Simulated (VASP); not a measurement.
# BRh (P6_3/mmc) in VASP: notebook

Aim: see how the results for BRh move with the level of theory and the settings. Levels: PBE, optB88-vdW. Tasks: single point, electron localisation function.

Program: VASP 6.6.1. These are calculated values, not measurements. Logs are shortened: lines on timing, memory, paths and dates and some standing lists are left out, and cuts for length are marked.

**1. Starting point**

The structure is hexagonal, space group P6_3/mmc (No. 194). Conventional cell: a = 3.377 Å, b = 3.377 Å, c = 4.096 Å, α = 90.00°, β = 90.00°, γ = 120.00°. Rh (site symmetry -6m2) has 6 B at 2.20 Å as nearest neighbours. B (site symmetry -3m) is surrounded by 2 B at 2.05 Å and 6 Rh at 2.20 Å.

The cell comes from a database or a generator and needn't be the stable form of this composition.

**2. Single point, PBE**

INCAR

```
PREC = Accurate
ENCUT = 520
EDIFF = 1E-6
ISMEAR = 0
SIGMA = 0.1
LREAL = False
LASPH = True
NELM = 80
ALGO = Normal
ISIF = 2
LWAVE = False
LCHARG = False
GGA = PE
```

KPOINTS

```
Automatic mesh
0
Gamma
  9 9 7
```

POSCAR

```
BRh
1.0
    3.3770702812      0.0000000000      0.0000000000
   -1.6885351406      2.9246286539      0.0000000000
    0.0000000000      0.0000000000      4.0956848600
Rh B
2 2
Direct
    0.3333333333      0.6666666667      0.2500000000
    0.6666666667      0.3333333333      0.7500000000
    0.0000000000      0.0000000000      0.5000000000
    0.0000000000      0.0000000000      0.0000000000
```

Potentials or basis: VASP PAW PBE potentials, release 54 (Rh_pv, B).

Command:

```
$ cat potpaw_PBE.54/Rh_pv/POTCAR potpaw_PBE.54/B/POTCAR > POTCAR
$ mpirun -np 1 vasp_std > vasp.out
```

OUTCAR:

```text
PREC = Accurate
   ENCUT = 520
   EDIFF = 1E-6
   ISMEAR = 0
   LREAL = False
   LASPH = True
   NELM = 80
   ISIF = 2
   GGA = PE

 ion  position               nearest neighbor table
   1  0.333  0.667  0.250-   3 2.20   4 2.20   3 2.20   4 2.20   3 2.20   4 2.20   2 2.83   2 2.83
                             2 2.83   2 2.83   2 2.83   2 2.83
   2  0.667  0.333  0.750-   3 2.20   4 2.20   3 2.20   4 2.20   3 2.20   4 2.20   1 2.83   1 2.83
                             1 2.83   1 2.83   1 2.83   1 2.83
   3  0.000  0.000  0.500-   4 2.05   4 2.05   1 2.20   2 2.20   2 2.20   1 2.20   2 2.20   1 2.20

   4  0.000  0.000  0.000-   3 2.05   3 2.05   1 2.20   2 2.20   2 2.20   1 2.20   2 2.20   1 2.20

  LATTYP: Found a hexagonal cell.
 ALAT       =     3.3770702812
 C/A-ratio  =     1.2127923078

  Lattice vectors:

 A1 = (   3.3770702812,   0.0000000000,   0.0000000000)
 A2 = (  -1.6885351406,   2.9246286539,   0.0000000000)
 A3 = (   0.0000000000,   0.0000000000,   4.0956848600)

Analysis of symmetry for initial positions (statically):
=====================================================================
 Subroutine PRICEL returns:
 Original cell was already a primitive cell.

 Routine SETGRP: Setting up the symmetry group for a
 hexagonal supercell.

 Subroutine GETGRP returns: Found 24 space group operations
 (whereof 12 operations were pure point group operations)
 out of a pool of 24 trial point group operations.

The static configuration has the point symmetry D_3d.
 The point group associated with its full space group is D_6h.

Analysis of symmetry for dynamics (positions and initial velocities):
=====================================================================
 Subroutine PRICEL returns:
 Original cell was already a primitive cell.

 Routine SETGRP: Setting up the symmetry group for a
 hexagonal supercell.

 Subroutine GETGRP returns: Found 24 space group operations
 (whereof 12 operations were pure point group operations)
 out of a pool of 24 trial point group operations.

The dynamic configuration has the point symmetry D_3d.
 The point group associated with its full space group is D_6h.

 Subroutine INISYM returns: Found 24 space group operations
 (whereof 12 operations are pure point group operations),
 and found     1 'primitive' translations

----------------------------------------------------------------------------------------

                                     Primitive cell

  volume of cell :      40.4518

  direct lattice vectors                    reciprocal lattice vectors
     3.377070281  0.000000000  0.000000000     0.296114655  0.170961876  0.000000000
    -1.688535141  2.924628654  0.000000000     0.000000000  0.341923751  0.000000000
     0.000000000  0.000000000  4.095684860     0.000000000  0.000000000  0.244159410

  length of vectors
     3.377070281  3.377070281  4.095684860     0.341923751  0.341923751  0.244159410

  position of ions in fractional coordinates (direct lattice)
     0.333333333  0.666666667  0.250000000
     0.666666667  0.333333333  0.750000000
     0.000000000  0.000000000  0.500000000
     0.000000000  0.000000000  0.000000000

  ion indices of the primitive-cell ions
   primitive index   ion index
                 1           1
                 2           2
                 3           3
                 4           4

----------------------------------------------------------------------------------------

 KPOINTS: Automatic mesh

Automatic generation of k-mesh.
 Grid dimensions read from file:
 generate k-points for:    9    9    7

 Generating k-lattice:

  Cartesian coordinates                     Fractional coordinates (reciprocal lattice)
     0.032901628  0.018995764  0.000000000     0.111111111  0.000000000  0.000000000
     0.000000000  0.037991528  0.000000000     0.000000000  0.111111111  0.000000000
     0.000000000  0.000000000  0.034879916     0.000000000  0.000000000  0.142857143

  Length of vectors
     0.037991528  0.037991528  0.034879916

  Shift w.r.t. Gamma in fractional coordinates (k-lattice)
     0.000000000  0.000000000  0.000000000

 Subroutine IBZKPT returns following result:
 ===========================================

 Found     48 irreducible k-points:

 Following reciprocal coordinates:
            Coordinates               Weight
  0.000000  0.000000  0.000000      1.000000
  0.111111  0.000000  0.000000      6.000000
  0.222222  0.000000  0.000000      6.000000
  0.333333 -0.000000  0.000000      6.000000
  0.444444  0.000000  0.000000      6.000000
  0.111111  0.111111  0.000000      6.000000
[... 16 lines left out ...]
  0.333333  0.222222  0.142857     24.000000
  0.333333  0.333333  0.142857      4.000000
 [... further k-points ...]
   k-points           NKPTS =     48   k-points in BZ     NKDIM =     48   number of bands    NBANDS=     22
   number of dos      NEDOS =    301   number of ions     NIONS =      4
   total plane-waves  NPLWV =  23520
   dimension x,y,z NGX =    28 NGY =   28 NGZ =   30
   dimension x,y,z NGXF=    56 NGYF=   56 NGZF=   60
   ions per type =               2   2
   NGX,Y,Z   is equivalent  to a cutoff of  13.78, 13.78, 12.18 a.u.
   NGXF,Y,Z  is equivalent  to a cutoff of  27.57, 27.57, 24.35 a.u.
 SYSTEM =  unknown system
   PREC   = accura    normal or accurate (medium, high low for compatibility)
   ISTART =      0    job   : 0-new  1-cont  2-samecut
   ICHARG =      2    charge: 1-file 2-atom 10-const
   ISPIN  =      1    spin polarized calculation?
   LNONCOLLINEAR =      F non collinear calculations
   LSORBIT =      F    spin-orbit coupling
   LASPH  =      T    aspherical Exc in radial PAW
   ENCUT  =  520.0 eV  38.22 Ry    6.18 a.u.   6.28  6.28  7.62*2*pi/ulx,y,z
   NELM   =     80;   NELMIN=  2; NELMDL= -5     # of ELM steps
   EDIFF  = 0.1E-05   stopping-criterion for ELM
   LREAL  =      F    real-space projection
   EDIFFG = 0.1E-04   stopping-criterion for IOM
   NSW    =      0    number of steps for IOM
   IBRION =     -1    ionic relax: 0-MD 1-quasi-New 2-CG
   NFREE  =      0    steps in history (QN), initial steepest desc. (CG)
   ISIF   =      2    stress and relaxation
   ISYM   =      2    0-nonsym 1-usesym 2-fastsym
   POTIM  = 0.5000    time-step for ionic-motion
   TEBEG  =    0.0;   TEEND  =   0.0 temperature during run
   PSTRESS=    0.0 pullay stress
   NELECT =      36.0000    total number of electrons
   NUPDOWN=      -1.0000    fix difference up-down
   EMIN   =  10.00;   EMAX   =-10.00  energy-range for DOS
   EFERMI =   0.00;   METHOD = LEGACY
   ISMEAR =     0;   SIGMA  =   0.10  broadening in eV -4-tet -1-fermi 0-gaus
   EFERMI_NEDOS =   21; number of points for ismear=-14 and -15
   IALGO  =     38    algorithm
   IMIX   =      4    mixing-type and parameters
     AMIX     =   0.40;   BMIX     =  1.00
     AMIX_MAG =   1.60;   BMIX_MAG =  1.00
  volume/ion in A,a.u.               =      10.11        68.25
  Fermi-wavevector in a.u.,A,eV,Ry     =   1.574695  2.975743 33.737896  2.479665
  Thomas-Fermi vector in A             =   2.675791
   LORBIT       =      0    0 simple, 1 ext, 2 COOP (PROOUT), +10 PAW based schemes
   GGA     = PE    functional components
   LHFCALC =     F    Hartree Fock is set to
   AEXX    =    0.0000 exact exchange contribution
   IVDW    =     0    specifies the selected vdW correction
   LEPSILON=     F    determine dielectric tensor
   LRPA    =     F    only Hartree local field effects (RPA)
 non-spin polarized calculation
 Gauss-broadening in eV      SIGMA  =   0.10
  energy-cutoff  :      520.00
  volume of cell :       40.45
 maximum number of plane-waves:      1102
 NGX is ok and might be reduce to    28
   NGX = 13   NGY = 13   NGZ = 15

 number of electron      36.0000010 magnetization

 Free energy of the ion-electron system (eV)
  ---------------------------------------------------
  ext. energy  EPLUGINS =         0.00000000
  ---------------------------------------------------
  free energy    TOTEN  =       -29.48880736 eV

  energy without entropy =      -29.48433247  energy(sigma->0) =      -29.48656992

 E-fermi :  11.1879     XC(G=0): -13.4685

 val. band max:       11.1758966672   @ k =   0.2222   0.1111   0.1429
 cond. band min:      11.2139760175   @ k =   0.2222   0.0000   0.0000
 fundamental gap:      0.0380793503
 Fermi energy:        11.1879326578

 k-point     1 :       0.0000    0.0000    0.0000
  band No.  band energies     occupation
      1     -36.0909      2.00000
      2     -36.0909      2.00000
      3     -35.9792      2.00000
      4     -35.9792      2.00000
      5     -35.9511      2.00000
      6     -35.5964      2.00000
[... 14 lines left out ...]
     21      16.8017      0.00000
     22      17.3637      0.00000

 k-point     2 :       0.1111    0.0000    0.0000
  band No.  band energies     occupation
      1     -36.0968      2.00000
      2     -36.0968      2.00000
      3     -35.9868      2.00000
      4     -35.9767      2.00000
      5     -35.9411      2.00000
      6     -35.6053      2.00000
[... 14 lines left out ...]
     21      15.8607      0.00000
     22      17.4333      0.00000

 k-point     3 :       0.2222    0.0000    0.0000
  band No.  band energies     occupation
      1     -36.1114      2.00000
      2     -36.1105      2.00000
      3     -36.0061      2.00000
      4     -35.9715      2.00000
      5     -35.9130      2.00000
      6     -35.6305      2.00000
[... 14 lines left out ...]
     21      14.1029      0.00000
     22      16.9059      0.00000

 k-point     4 :       0.3333   -0.0000    0.0000
  band No.  band energies     occupation
      1     -36.1277      2.00000
      2     -36.1248      2.00000
      3     -36.0285      2.00000
      4     -35.9670      2.00000
      5     -35.8728      2.00000
      6     -35.6674      2.00000
[... 14 lines left out ...]
     21      12.9040      0.00000
     22      16.3330      0.00000

 k-point     5 :       0.4444    0.0000    0.0000
  band No.  band energies     occupation
      1     -36.1380      2.00000
      2     -36.1335      2.00000
      3     -36.0432      2.00000
      4     -35.9646      2.00000
      5     -35.8352      2.00000
      6     -35.7028      2.00000
[... 14 lines left out ...]
     21      14.1762      0.00000
     22      15.8563      0.00000

 k-point     6 :       0.1111    0.1111    0.0000
  band No.  band energies     occupation
      1     -36.1097      2.00000
      2     -36.1038      2.00000
      3     -35.9991      2.00000
      4     -35.9740      2.00000
      5     -35.9220      2.00000
      6     -35.6223      2.00000
[... 14 lines left out ...]
     21      14.3334      0.00000
     22      17.0625      0.00000

 k-point     7 :       0.2222    0.1111    0.0000
  band No.  band energies     occupation
      1     -36.1307      2.00000
      2     -36.1114      2.00000
      3     -36.0188      2.00000
      4     -35.9712      2.00000
      5     -35.8873      2.00000
      6     -35.6539      2.00000
[... 324 lines left out ...]
      6     -35.6920      2.00000
[... 14 lines left out ...]
     21      13.8345      0.00000
     22      16.0676      0.00000

 k-point    21 :       0.4444    0.1111    0.1429
  band No.  band energies     occupation
      1     -36.1525      2.00000
      2     -36.1177      2.00000
      3     -36.0613      2.00000
      4     -35.9772      2.00000
      5     -35.8053      2.00000
      6     -35.7116      2.00000
[... 14 lines left out ...]
     21      14.1865      0.00000
     22      15.9281      0.00000

 k-point    22 :       0.2222    0.2222    0.1429
  band No.  band energies     occupation
      1     -36.1459      2.00000
      2     -36.1137      2.00000
      3     -36.0464      2.00000
      4     -35.9827      2.00000
      5     -35.8307      2.00000
      6     -35.6891      2.00000
[... 14 lines left out ...]
     21      13.9470      0.00000
     22      16.1481      0.00000

 k-point    23 :       0.3333    0.2222    0.1429
  band No.  band energies     occupation
      1     -36.1608      2.00000
      2     -36.1048      2.00000
      3     -36.0649      2.00000
      4     -35.9852      2.00000
      5     -35.7936      2.00000
      6     -35.7213      2.00000
[... 14 lines left out ...]
     21      14.8201      0.00000
     22      15.9470      0.00000

 k-point    24 :       0.3333    0.3333    0.1429
  band No.  band energies     occupation
      1     -36.1673      2.00000
      2     -36.0845      2.00000
      3     -36.0845      2.00000
      4     -35.9891      2.00000
      5     -35.7565      2.00000
      6     -35.7565      2.00000
[... 14 lines left out ...]
     21      15.9057      0.00000
     22      16.0157      0.00000

 [... further k-points ...]

------------------------ aborting loop because EDIFF is reached ----------------------------------------

  FORCE on cell =-STRESS in cart. coord.  units (eV):
  Direction    XX          YY          ZZ          XY          YZ          ZX
  --------------------------------------------------------------------------------------
  -------------------------------------------------------------------------------------
  Total        0.8046019      0.8046019      0.9869890      0.0000000      0.0000000      0.0000000
  in kB       31.8679605     31.8679605     39.0917893      0.0000000      0.0000000      0.0000000
  external PRESSURE =      34.2759034 kB  Pullay stress =       0.0000000 kB

 VOLUME and BASIS-vectors are now :
 -----------------------------------------------------------------------------
  energy-cutoff  :      520.00
  volume of cell :       40.45
      direct lattice vectors                 reciprocal lattice vectors
     3.377070281  0.000000000  0.000000000     0.296114655  0.170961876  0.000000000
    -1.688535141  2.924628654  0.000000000     0.000000000  0.341923751  0.000000000
     0.000000000  0.000000000  4.095684860     0.000000000  0.000000000  0.244159410

 POSITION                                       TOTAL-FORCE (eV/Angst)
 -----------------------------------------------------------------------------------
     -0.00000      1.94975      1.02392        -0.000000     -0.000000      0.000000
      1.68854      0.97488      3.07176         0.000000      0.000000      0.000000
      0.00000      0.00000      2.04784        -0.000000      0.000000      0.000000
      0.00000      0.00000      0.00000        -0.000000      0.000000      0.000000
 -----------------------------------------------------------------------------------
    total drift:                                0.000000     -0.000000      0.000000

  FREE ENERGIE OF THE ION-ELECTRON SYSTEM (eV)
  ---------------------------------------------------
  free  energy   TOTEN  =       -29.4888073567 eV

  energy  without entropy=      -29.4843324748  energy(sigma->0) =      -29.48656992
```

Run time: 16 s. Hardware: 1 thread of Intel Xeon 6975P-C (Granite Rapids), shared host; peak memory 0.18 GiB.

What came out:

* Free energy: -29.4888 eV
* Pressure: 3.4 GPa
* Band gap on the k mesh: none (metal or under the smearing width)

[end of part 1 of 2]
